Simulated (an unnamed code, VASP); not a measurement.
## Cu2S in two plane-wave programs

Wanted: the spread between two codes on one cell, functional and k mesh. Of the first pair: The cell is taken from a series of runs on this material, whose earlier steps may have relaxed, scaled, displaced or heated it; both programs get it as it stands.

Method: plane waves, with VASP 6.6.1 beside it; PBEsol, in the unnamed code.

## 1. Set-up

The structure is cubic, space group Fm-3m (No. 225). Conventional cell: a = 5.471 Å, b = 5.471 Å, c = 5.471 Å, α = 90.00°, β = 90.00°, γ = 90.00°. Nearest to Cu lie 4 S at 2.37 Å. Nearest to S lie 8 Cu at 2.37 Å. Farther neighbours and most contacts between anions are not listed.

## 2. VASP: relaxation of cell and atoms, PBEsol, pair 1

The relaxed volume is the usual yardstick between codes: in a stiff, nearly cubic crystal its relative difference is about their pressure difference at one cell divided by the bulk modulus.

Lines of VASP's logs that name or quote its potential files are left out.

The input, INCAR:

```
SYSTEM = Cu2S
PREC = Accurate
ENCUT = 600
EDIFF = 1E-07
NELM = 120
ISMEAR = 1
SIGMA = 0.2
LREAL = .FALSE.
ALGO = Normal
GGA = PS
NBANDS = 20
LASPH = .TRUE.
LORBIT = 11
LWAVE = .FALSE.
LCHARG = .FALSE.
ISIF = 3
IBRION = 2
NSW = 80
EDIFFG = -0.005
GGA_COMPAT = .FALSE.
NELMIN = 4
KPAR = 2
```

The input, POSCAR:

```
Cu2S
1.0
    0.0000000000      2.7355920000      2.7355920000
    2.7355920000      0.0000000000      2.7355920000
    2.7355920000      2.7355920000      0.0000000000
Cu S
2 1
Direct
    0.7500001828      0.7500001828      0.7500001828
    0.2500000000      0.2500000000      0.2500000000
    0.0000000000      0.0000000000      0.0000000000
```

The input, KPOINTS:

```
Automatic mesh
0
Gamma
16 16 16
0 0 0
```

The projector-augmented-wave data sets are Cu and S (PBE family, release 64).

Launch:

```sh
$ mpirun -np 2 vasp_std
```

Numbers of over 12 decimals in the logs are rounded to 6 here.

What it wrote:

```text
[banner, memory and clock lines left out]
running    2 mpi-ranks, on    1 nodes
 distrk:  each k-point on    1 cores,    2 groups
 distr:  one band on    1 cores,    1 groups

 POSCAR found type information on POSCAR CuS
 POSCAR found :  2 types and       3 ions
|                                                                             |
|               ----> ADVICE to this user running VASP <----                  |
|                                                                             |
|     You enforced a specific xc type in the INCAR file but a different       |
|     [... a line on the potential file left out ...]
|     I HOPE YOU KNOW WHAT YOU ARE DOING!                                     |
|                                                                             |

 LDA part: xc-table for (Slater+PW92), standard interpolation
 POSCAR, INCAR and KPOINTS ok, starting setup
 FFT: planning ... GRIDC
 FFT: planning ... GRID_SOFT
 FFT: planning ... GRID
 WAVECAR not read
 entering main loop
       N       E                     dE             d eps       ncg     rms          rms(c)
DAV:   1     0.195447757676E+03    0.19545E+03   -0.14232E+04  5960   0.234E+03
DAV:   2     0.107188849326E+01   -0.19438E+03   -0.18636E+03  5816   0.359E+02
DAV:   3    -0.142909886441E+02   -0.15363E+02   -0.14759E+02  7324   0.120E+02
DAV:   4    -0.148698693331E+02   -0.57888E+00   -0.57542E+00  8096   0.216E+01
DAV:   5    -0.148829689726E+02   -0.13100E-01   -0.13096E-01  7716   0.287E+00    0.150E+01
DAV:   6    -0.144542504957E+02    0.42872E+00   -0.21292E+01  6588   0.115E+02    0.851E+00
DAV:   7    -0.132906000228E+02    0.11637E+01   -0.51875E+00  6768   0.651E+01    0.320E+00
DAV:   8    -0.132912435732E+02   -0.64355E-03   -0.24751E-01  9168   0.897E+00    0.140E+00
DAV:   9    -0.132767374641E+02    0.14506E-01   -0.49309E-02  7772   0.559E+00    0.145E-01
DAV:  10    -0.132769146253E+02   -0.17716E-03   -0.26719E-03  8732   0.559E-01    0.949E-02
DAV:  11    -0.132769068185E+02    0.78068E-05   -0.57929E-04  6972   0.605E-01    0.399E-02
DAV:  12    -0.132768802437E+02    0.26575E-04   -0.75758E-05  7364   0.232E-01    0.227E-02
DAV:  13    -0.132768779462E+02    0.22975E-05   -0.92685E-06  9280   0.622E-02    0.587E-03
DAV:  14    -0.132768781040E+02   -0.15782E-06   -0.23067E-06  9184   0.292E-02    0.614E-03
DAV:  15    -0.132768780898E+02    0.14250E-07   -0.13654E-07  4340   0.871E-03
   1 F= -.13276878E+02 E0= -.13277181E+02  d E =-.132769E+02
 curvature:   0.00 expect dE= 0.000E+00 dE for cont linesearch  0.000E+00
 trial: gam= 0.00000 g(F)=  0.905E-40 g(S)=  0.441E-03 ort = 0.000E+00 (trialstep = 0.100E+01)
 search vector abs. value=  0.441E-03
 bond charge predicted
       N       E                     dE             d eps       ncg     rms          rms(c)
DAV:   1    -0.132876061480E+02   -0.10728E-01   -0.15671E-01  6492   0.889E+00    0.858E-01
DAV:   2    -0.132811030919E+02    0.65031E-02   -0.88384E-02  6436   0.790E+00    0.340E-01
DAV:   3    -0.132773849943E+02    0.37181E-02   -0.16546E-02  6516   0.361E+00    0.138E-01
DAV:   4    -0.132771135201E+02    0.27147E-03   -0.63526E-04  9088   0.284E-01    0.626E-02
DAV:   5    -0.132770812823E+02    0.32238E-04   -0.10225E-04 10260   0.229E-01    0.231E-02
DAV:   6    -0.132770658423E+02    0.15440E-04   -0.31335E-05  8976   0.794E-02    0.733E-03
DAV:   7    -0.132770658870E+02   -0.44717E-07   -0.30231E-06  7192   0.115E-02    0.691E-03
DAV:   8    -0.132770658777E+02    0.93773E-08   -0.46529E-08  3964   0.369E-03
   2 F= -.13277066E+02 E0= -.13277375E+02  d E =-.187788E-03
 trial-energy change:   -0.000188  1 .order   -0.000146   -0.000441    0.000150
 step:   0.8117(harm=  0.7463)  dis= 0.00000  next Energy=   -13.277080 (dE=-0.202E-03)
 bond charge predicted
       N       E                     dE             d eps       ncg     rms          rms(c)
DAV:   1    -0.132774554175E+02   -0.38953E-03   -0.55144E-03  6468   0.165E+00    0.163E-01
DAV:   2    -0.132772317343E+02    0.22368E-03   -0.32629E-03  6436   0.151E+00    0.665E-02
DAV:   3    -0.132770899965E+02    0.14174E-03   -0.61582E-04  6484   0.700E-01    0.253E-02
DAV:   4    -0.132770809517E+02    0.90448E-05   -0.22087E-05  8864   0.452E-02    0.122E-02
DAV:   5    -0.132770800509E+02    0.90087E-06   -0.38232E-06 10124   0.498E-02    0.360E-03
DAV:   6    -0.132770794817E+02    0.56917E-06   -0.10924E-06  8968   0.168E-02    0.141E-03
DAV:   7    -0.132770794534E+02    0.28323E-07   -0.64763E-08  3596   0.193E-03
   3 F= -.13277079E+02 E0= -.13277387E+02  d E =-.201364E-03
 curvature:  -0.35 expect dE=-0.119E-06 dE for cont linesearch -0.119E-06
 trial: gam=-0.02704 g(F)=  0.195E-40 g(S)=  0.341E-06 ort = 0.123E-04 (trialstep = 0.962E+00)
 search vector abs. value=  0.364E-09
 reached required accuracy - stopping structural energy minimisation
```

Parts of OUTCAR (step 2):

```text
ion  position               nearest neighbor table
   1  0.750  0.750  0.750-   3 2.37   3 2.37   3 2.37   3 2.37   2 2.74   2 2.74   2 2.74   2 2.74
                             2 2.74   2 2.74
   2  0.250  0.250  0.250-   3 2.37   3 2.37   3 2.37   3 2.37   1 2.74   1 2.74   1 2.74   1 2.74
                             1 2.74   1 2.74
   3  0.000  0.000  0.000-   1 2.37   2 2.37   2 2.37   2 2.37   2 2.37   1 2.37   1 2.37   1 2.37

  LATTYP: Found a face centered cubic cell.
 ALAT       =     5.4711840000

 Subroutine GETGRP returns: Found 48 space group operations
 (whereof 48 operations were pure point group operations)

The static configuration has the point symmetry O_h .

 Found    145 irreducible k-points:

   k-points           NKPTS =    145   k-points in BZ     NKDIM =    145   number of bands    NBANDS=     20

   dimension x,y,z NGX =    32 NGY =   32 NGZ =   32
   dimension x,y,z NGXF=    64 NGYF=   64 NGZF=   64

   ENCUT  =  600.0 eV  44.10 Ry    6.64 a.u.   7.73  7.73  7.73*2*pi/ulx,y,z

   NELECT =      28.0000    total number of electrons

 k-points in reciprocal lattice and weights: Automatic mesh
   0.00000000  0.00000000  0.00000000       0.000
   0.06250000  0.00000000  0.00000000       0.002
   0.12500000  0.00000000  0.00000000       0.002
   0.18750000  0.00000000  0.00000000       0.002
   0.25000000  0.00000000  0.00000000       0.002
   0.31250000  0.00000000  0.00000000       0.002
   0.37500000  0.00000000  0.00000000       0.002
   0.43750000  0.00000000  0.00000000       0.002
   0.50000000  0.00000000  0.00000000       0.001
[...]
-0.31250000  0.50000000  0.18750000       0.003
  -0.25000000  0.50000000  0.25000000       0.001

 average (electrostatic) potential at core
       1 -63.3745       2 -63.3745       3 -85.3584

 E-fermi :   7.8296

 k-point     1 :       0.0000    0.0000    0.0000
  band No.  band energies     occupation
    ...
     11       5.7958      2.00000
     12       6.9313      2.00000
     13       7.8108      1.15825
     14       7.8108      1.15825
     15       7.8108      1.15825
     16      11.0007     -0.00000
     17      11.0007     -0.00000
     18      11.0007     -0.00000
     19      16.9681      0.00000
     20      17.7765      0.00000

 k-point     2 :       0.0625    0.0000    0.0000
  band No.  band energies     occupation
    ...
     11       5.7646      2.00000
     12       6.8597      2.00000
     13       7.7639      1.52406
     14       7.7639      1.52405
     15       7.8679      0.68226
     16      10.9768     -0.00000
     17      11.1157     -0.00000
     18      11.1157     -0.00000
     19      17.2119      0.00000
     20      17.2586      0.00000

 k-point     3 :       0.1250    0.0000    0.0000
  band No.  band energies     occupation
    ...
     10       5.6757      2.00000
     11       5.6757      2.00000
     12       6.6403      2.00000
     13       7.6511      2.02015
     14       7.6511      2.02015
     15       8.0163     -0.03360
     16      10.9961     -0.00000
     17      11.4143     -0.00000
     18      11.4143     -0.00000
     19      16.6447      0.00000
    ...

  Total        0.0026604      0.0026604      0.0026604      0.0000000      0.0000000      0.0000000
  in kB        0.1037157      0.1037157      0.1037157      0.0000000      0.0000000      0.0000000
  external PRESSURE =       0.1037157 kB  Pullay stress =       0.0000000 kB

  energy-cutoff  :      600.00
  volume of cell :       41.10
      direct lattice vectors                 reciprocal lattice vectors
    -0.000000000  2.739007026  2.739007026    -0.182547907  0.182547907  0.182547907
     2.739007026 -0.000000000  2.739007026     0.182547907 -0.182547907  0.182547907
     2.739007026  2.739007026 -0.000000000     0.182547907  0.182547907 -0.182547907

 POSITION                                       TOTAL-FORCE (eV/Angst)
 -----------------------------------------------------------------------------------
      4.10851      4.10851      4.10851        -0.000000     -0.000000     -0.000000
      1.36950      1.36950      1.36950         0.000000      0.000000      0.000000
     -0.00000      0.00000      0.00000         0.000000      0.000000      0.000000
 -----------------------------------------------------------------------------------
    total drift:                               -0.000172     -0.000172     -0.000172

  FREE ENERGIE OF THE ION-ELECTRON SYSTEM (eV)
  ---------------------------------------------------
  free  energy   TOTEN  =       -13.2770794534 eV

  energy  without entropy=      -13.2780024490  energy(sigma->0) =      -13.27738712

 reached required accuracy - stopping structural energy minimisation

 total charge
# of ion       s       p       d       tot
------------------------------------------
    1        0.359   0.357   9.290  10.006
    2        0.359   0.357   9.290  10.006
    3        1.295   2.348   0.000   3.643
--------------------------------------------------
tot          2.013   3.061  18.580  23.654

[... 3 further parts left out ...]
```

This run has no spin polarisation, so a moment on Cu, if there is one, isn't seen. The run keeps the 48 symmetry operations of its start, so it cannot find a distortion of lower symmetry.

## 3. The unnamed code: relaxation of cell and atoms, PBEsol, pair 1

The unnamed code runs on its PAW soft_1 files.

The same cell, functional, mesh and smearing now go to the unnamed code, which takes its cutoff from its data sets.

The input, input.yaml:

```yaml
crystal:
  lattice:
    - [0.0, 2.735592402, 2.735592402]
    - [2.735592402, 0.0, 2.735592402]
    - [2.735592402, 2.735592402, 0.0]
  atoms:
    - { symbol: Cu, position: [0.75, 0.75, 0.75] }
    - { symbol: Cu, position: [0.25, 0.25, 0.25] }
    - { symbol: S, position: [0.0, 0.0, 0.0] }
kpoints:
  mp_grid: { grid: [16, 16, 16] }
hamiltonian:
  xc: pbesol
  pseudopotentials: { kind: paw, paw: { folder: soft_1 }, xc_functional: pbe }
scf:
  occupations: { method: methfessel_paxton, width: 0.2 }
output:
  forces: true
  stress: true
  eigenvalues: true
relax:
  adjacent_minimum: "off"
  f_tol: 0.001
  max_steps: 60
  cell: { stress_tol: 0.01 }
```

Launch:

```sh
$ dft run input.yaml --threads 4 --pin off --max-ram 10240MiB --backend cpu --events-out ev --progress --plain --runs-dir out
```

What it wrote:

```text
Engine: dft, aarch64-unknown-linux-gnu
Pseudopotentials: kind: paw
Pseudopotential: Cu, paw, valence charge 19, recommended cutoff 420 eV (normal), soft_1/Cu.paw
Pseudopotential: S, paw, valence charge 6, recommended cutoff 420 eV (normal), soft_1/S.paw
Functional definition: PBEsol
  exchange = pbesol_x
  correlation = pbesol_c
Crystal: 3 atoms, lattice volume = 40.943 Å³
Basis set: ecut = 420 eV, 821 PW (Γ), exchange–correlation on 54×54×54 points (8 copies of the dense FFT grid, shifted against one another)
Bands: 27, of which v1, the nominal top of the filled ones, is band 22 counted from 1 (21 counted from 0)
Symmetry: 48 space group operations
Space group: Fm-3m (ITA 225), of the structure as read, at distance tolerance 3.4e-5 Å
k-points: 145 of 4096
Non-local potential: Cu, projectors of the file, l = 0: 3, l = 1: 2, l = 2: 3, l = 3: 1
Non-local potential: S, projectors of the file, l = 0: 2, l = 1: 2, l = 2: 1
PAW form: soft (Blöchl's): semilocal exchange-correlation on the pseudo side does not see the compensation charge
PAW frozen core: Cu, regenerated for the run's functional, and the local potential with it (the file was generated under x = pbe(κ = 0.804, μ = 0.219515), c = pbe(β = 0.066725))
PAW frozen core: S, regenerated for the run's functional, and the local potential with it (the file was generated under x = pbe(κ = 0.804, μ = 0.219515), c = pbe(β = 0.066725))
PAW one-centre angular grid: Cu, 590 points (default); XC on 64 Gauss nodes
PAW one-centre angular grid: S, 110 points (default); XC on 64 Gauss nodes
Initial density: superposition of atomic densities (chi_scale 0.1, normalization cell, long waves kept (reshape's long-wave potential 0.00 eV rms))
Initial wavefunctions: pseudopotential atomic-orbital guess
Functional: x = pbesol(κ = 0.804, μ = 0.123457), c = pbesol(β = 0.046)
SCF iter   1: F=—  HF=-14063.117236 eV  |F-HF|=—  |Δ(HF+E_count)|=         —  Δρ=1.05e-1  dr2=2.74e0  ethr=3.10e-3  ⟨swp⟩=5.9  Hψ=17341  notcnv=0
preconditioner: auto → Kerker (q_TF=auto, 2.761 Å⁻¹)  [metal: Δε(μ)=0.063 eV  Ē_g=8.796 eV  σ=0.200 eV  W_gap=0.26  n_scr=14 (ndim 8)  ℏωp=30.7 eV  f_vac=0.026  D(μ)=0.28/eV (n_scr^D=0)]
SCF iter   2: F=—  HF=-14062.976378 eV  |F-HF|=—  |Δ(HF+E_count)|=   1.41e-1  S|Δr|=    0.00e0  Δρ=4.08e-2  dr2=2.67e-1  ethr=3.10e-3  ⟨swp⟩=2.9  Hψ=8759  notcnv=0  defer=101
preconditioner: auto → none  [insulator: Δε(μ)=0.135 eV  Ē_g=9.457 eV  σ=0.200 eV  W_gap=0.51  n_scr=14 (ndim 8)  ℏωp=30.7 eV  f_vac=0.031  D(μ)=0.06/eV (n_scr^D=0)  ε∞_Penn≈11.5]
SCF iter   3: F=—  HF=-14062.734366 eV  |F-HF|=—  |Δ(HF+E_count)|=   2.42e-1  S|Δr|=    0.00e0  Δρ=2.47e-2  dr2=1.76e-1  ethr=6.06e-4  ⟨swp⟩=2.0  Hψ=8871  notcnv=0  defer=118
SCF iter   4: F=—  HF=-14062.697695 eV  |F-HF|=—  |Δ(HF+E_count)|=   3.67e-2  S|Δr|=    0.00e0  Δρ=4.32e-3  dr2=6.36e-3  ethr=4.00e-4  ⟨swp⟩=2.0  Hψ=4331  notcnv=0  defer=118
SCF iter   5: F=—  HF=-14062.698337 eV  |F-HF|=—  |Δ(HF+E_count)|=   6.42e-4  S|Δr|=    0.00e0  Δρ=1.27e-3  dr2=5.02e-4  ethr=1.45e-5  ⟨swp⟩=2.0  Hψ=6504  notcnv=0  defer=117
SCF iter   6: F=—  HF=-14062.698245 eV  |F-HF|=—  |Δ(HF+E_count)|=   9.15e-5  S|Δr|=    0.00e0  Δρ=2.91e-4  dr2=3.75e-5  ethr=1.14e-6  ⟨swp⟩=2.0  Hψ=5800  notcnv=0  defer=117
SCF iter   7: F=—  HF=-14062.698226 eV  |F-HF|=—  |Δ(HF+E_count)|=   1.98e-5  S|Δr|=    0.00e0  Δρ=2.64e-5  dr2=1.02e-7  ethr=8.53e-8  ⟨swp⟩=2.0  Hψ=5549  notcnv=0  defer=117
SCF iter   8: F=-14062.698226 eV  HF=-14062.698226 eV  |F-HF|=4.34e-9  |Δ(HF+E_count)|=   1.02e-8  S|Δr|=    0.00e0  Δρ=5.43e-6  dr2=4.49e-9  ethr=2.27e-10  ⟨swp⟩=9.0  Hψ=18472  notcnv=0
SCF 1 converged in 8 iterations: F = -14062.698226 eV  dr2 = 4.49e-9
  greatest PAW one-centre occupation: 1.000 electrons in one spin orbital (limit 2), on the Cu atom at site 1 (counted from 0), in its partial waves of l = 0
relax step   1: F+E_penalty+E_count = -14062.69822564 eV  Δ(F+E_penalty+E_count) = +0.000e0 eV  max|allowed force component| = 1.079e-17 eV/Å  Δτ_max = 0.0000 Å  P = -0.011 GPa  Ω = 40.943 Å³  (8 SCF iters, dr2 threshold 1.00e-7 eV, accepted)
[...]
relax step   2: F+E_penalty+E_count = -14062.69822720 eV  Δ(F+E_penalty+E_count) = -1.558e-6 eV  max|allowed force component| = 7.401e-17 eV/Å  Δτ_max = 0.0000 Å  P = -0.005 GPa  Ω = 40.942 Å³  energy of the carried Pulay correction = +1.470e-6 eV  (4 SCF iters, dr2 threshold 2.77e-10 eV, accepted)
[...]
relax step   3: F+E_penalty+E_count = -14062.69822720 eV  Δ(F+E_penalty+E_count) = -3.638e-11 eV  max|allowed force component| = 7.401e-17 eV/Å  Δτ_max = 0.0000 Å  P = -0.006 GPa  Ω = 40.942 Å³  stress off target by 5.51e-3 GPa  SCF on the basis re-selected at this cell (its energy is not comparable with the rows above)  (11 SCF iters)
basis re-selected at this cell: Δ(F+E_penalty+E_count) = -3.638e-11 eV, ΔP = -0.000 GPa vs the last step (what re-selecting the basis moved, of the pressure what is left beyond the Pulay correction that the steps carried, after the strain that the cell walked since its last selection, with what the two solves' SCF thresholds leave and, on support functions, any second-order correction that the steps lacked; it is no  [...]
SCF converged after 11 iterations
Stability not checked: this state was not tested for a lower state beside it, because cold or Methfessel-Paxton smearing, or corrected tetrahedra, fill the levels in a way that the test cannot read (fill_not_monotonic; see scf.lower_state_search)
Free energy (F): -14062.698227 eV
Harris-Foulkes:  -14062.698227 eV  (|F-HF|=1.09e-11)
Internal energy: -14062.699130 eV  (E = F + TS)
E sigma→0 (E₀):  -14062.698453 eV
Entropy (-TS):   0.000903 eV (0.301 meV/atom)
Fermi energy:    13.541673 eV
Step filling:    the computed levels leave a gap of 0.0000 eV = 0.0 smearing widths at the electron count; against every level under it full and every level over it empty, smearing changes F+E_penalty+E_count by +0.261 meV and its σ→0 estimate by +0.036 meV
--- Per-component energies (eV) ---
  E_band       = -817.428699
  E_kinetic    = 630.246858
  E_local      = -10590.424051  (includes V_loc(G=0)·N_el)
  E_nonlocal   = 1833.349722
  E_hartree    = 4537.371997
  E_xc         = -224.695638
  E_vxc        = -259.829150  (∫ρ·V_xc dr)
  E_paw        = -4158.977745  (= ΣΔE_a)
  E_vpaw       = -1505.518165  (= ΣTr[D̂ρ^β])
  E_aug_tail   = 0.002048  (compensation charges beyond the density's cutoff)
  E_ewald      = -6090.046676
  E_core_change = 0.474355  (= ΣΔE_core)
  E_smearing   = 0.000903  (= −TS)
  E_closure    = 0.000000  (closes the sum)
  Σ components = -14062.698227   (vs F -14062.698227, Δ=0.00e0)
--- Forces (eV/Å), atoms counted from 1 ---
  atom   1  Cu    -0.00000000    -0.00000000    -0.00000000
  atom   2  Cu     0.00000000     0.00000000     0.00000000
  atom   3  S      0.00000000    -0.00000000    -0.00000000
  max |Σ_I F_I| component: 1.39e-17 eV/Å
--- Stress (GPa, compression-positive) ---
       -0.005506      -0.000000      -0.000000
       -0.000000      -0.005506      -0.000000
       -0.000000      -0.000000      -0.005506
  P = ⅓ Tr σ = -0.0055 GPa (-0.055 kbar)
--- Band table (eV; the first three rows and the last of 145) ---
  k-point 0: bands = [... 18 lower, 11.5000, 12.6183, 13.5249, 13.5249, 13.5249, 16.6435, 16.6435, 16.6435, ... 1 higher]
  k-point 1: bands = [... 18 lower, 11.4683, 12.5523, 13.4772, 13.4772, 13.5738, 16.6240, 16.7594, 16.7594, ... 1 higher]
  k-point 2: bands = [... 18 lower, 11.3778, 12.3402, 13.3629, 13.3629, 13.7080, 16.6542, 17.0597, 17.0597, ... 1 higher]
  k-point 144: bands = [... 18 lower, 10.8139, 10.8930, 11.7052, 11.7052, 17.5149, 18.0336, 18.0336, 18.2866, ... 1 higher]
--- Relaxed structure (2 steps of the walk, 2 accepted, 1 SCFs on fresh bases) ---
  F+E_penalty+E_count = -14062.69822720 eV   max|allowed force component| = 7.401e-17 eV/Å   (the final SCF, on the basis selected at the relaxed cell)
  cell:  # Å, volume = 40.9417 Å³
    - [0, 2.735554, 2.735554]
    - [2.735554, 0, 2.735554]
    - [2.735554, 2.735554, 0]
  atoms:
    - { symbol: Cu, position: [0.750000, 0.750000, 0.750000] }
    - { symbol: Cu, position: [0.25, 0.25, 0.25] }
    - { symbol: S, position: [0, 0, 0] }
```

The job ended after 6.7 s (4 threads of Arm Neoverse V2, shared host; peak memory 0.44 GiB).

## 4. Comparison

Known differences besides the potentials themselves: the data sets hold 44 valence electrons in the unnamed code (on its PAW soft_1 files) and 28 in VASP; the cutoff is 420 eV in the unnamed code and 600 eV in VASP; the unnamed code makes its cores anew for this functional, VASP keeps those of its PBE data sets; the unnamed code adds a Pulay correction to the stress that steers its cell, VASP none. Total energies have different zeros and are not compared.

The two programs side by side:

```csv
quantity,unnamed code,VASP,difference
volume (Å³),40.94,41.10,-0.38 %
"edge a after relaxation, in the typed setting (Å)",3.869,3.873,-0.12 %
```

[end of part 1 of 2]

[Lines on the potential files, build, host, timing and source positions are cut from VASP's logs without a mark.]

[Logs are printed without paths, hosts, clocks, repeated set-up lines and the standing remarks that a program may print on its own settings, such as how far it seeks lower states.]

[Hosts, paths, dates, database ids (printed as entryN), source tags and the programs' standing remarks are cut or masked in the printed files.]

[VASP runs that did not converge can be left out without a line of their own.]
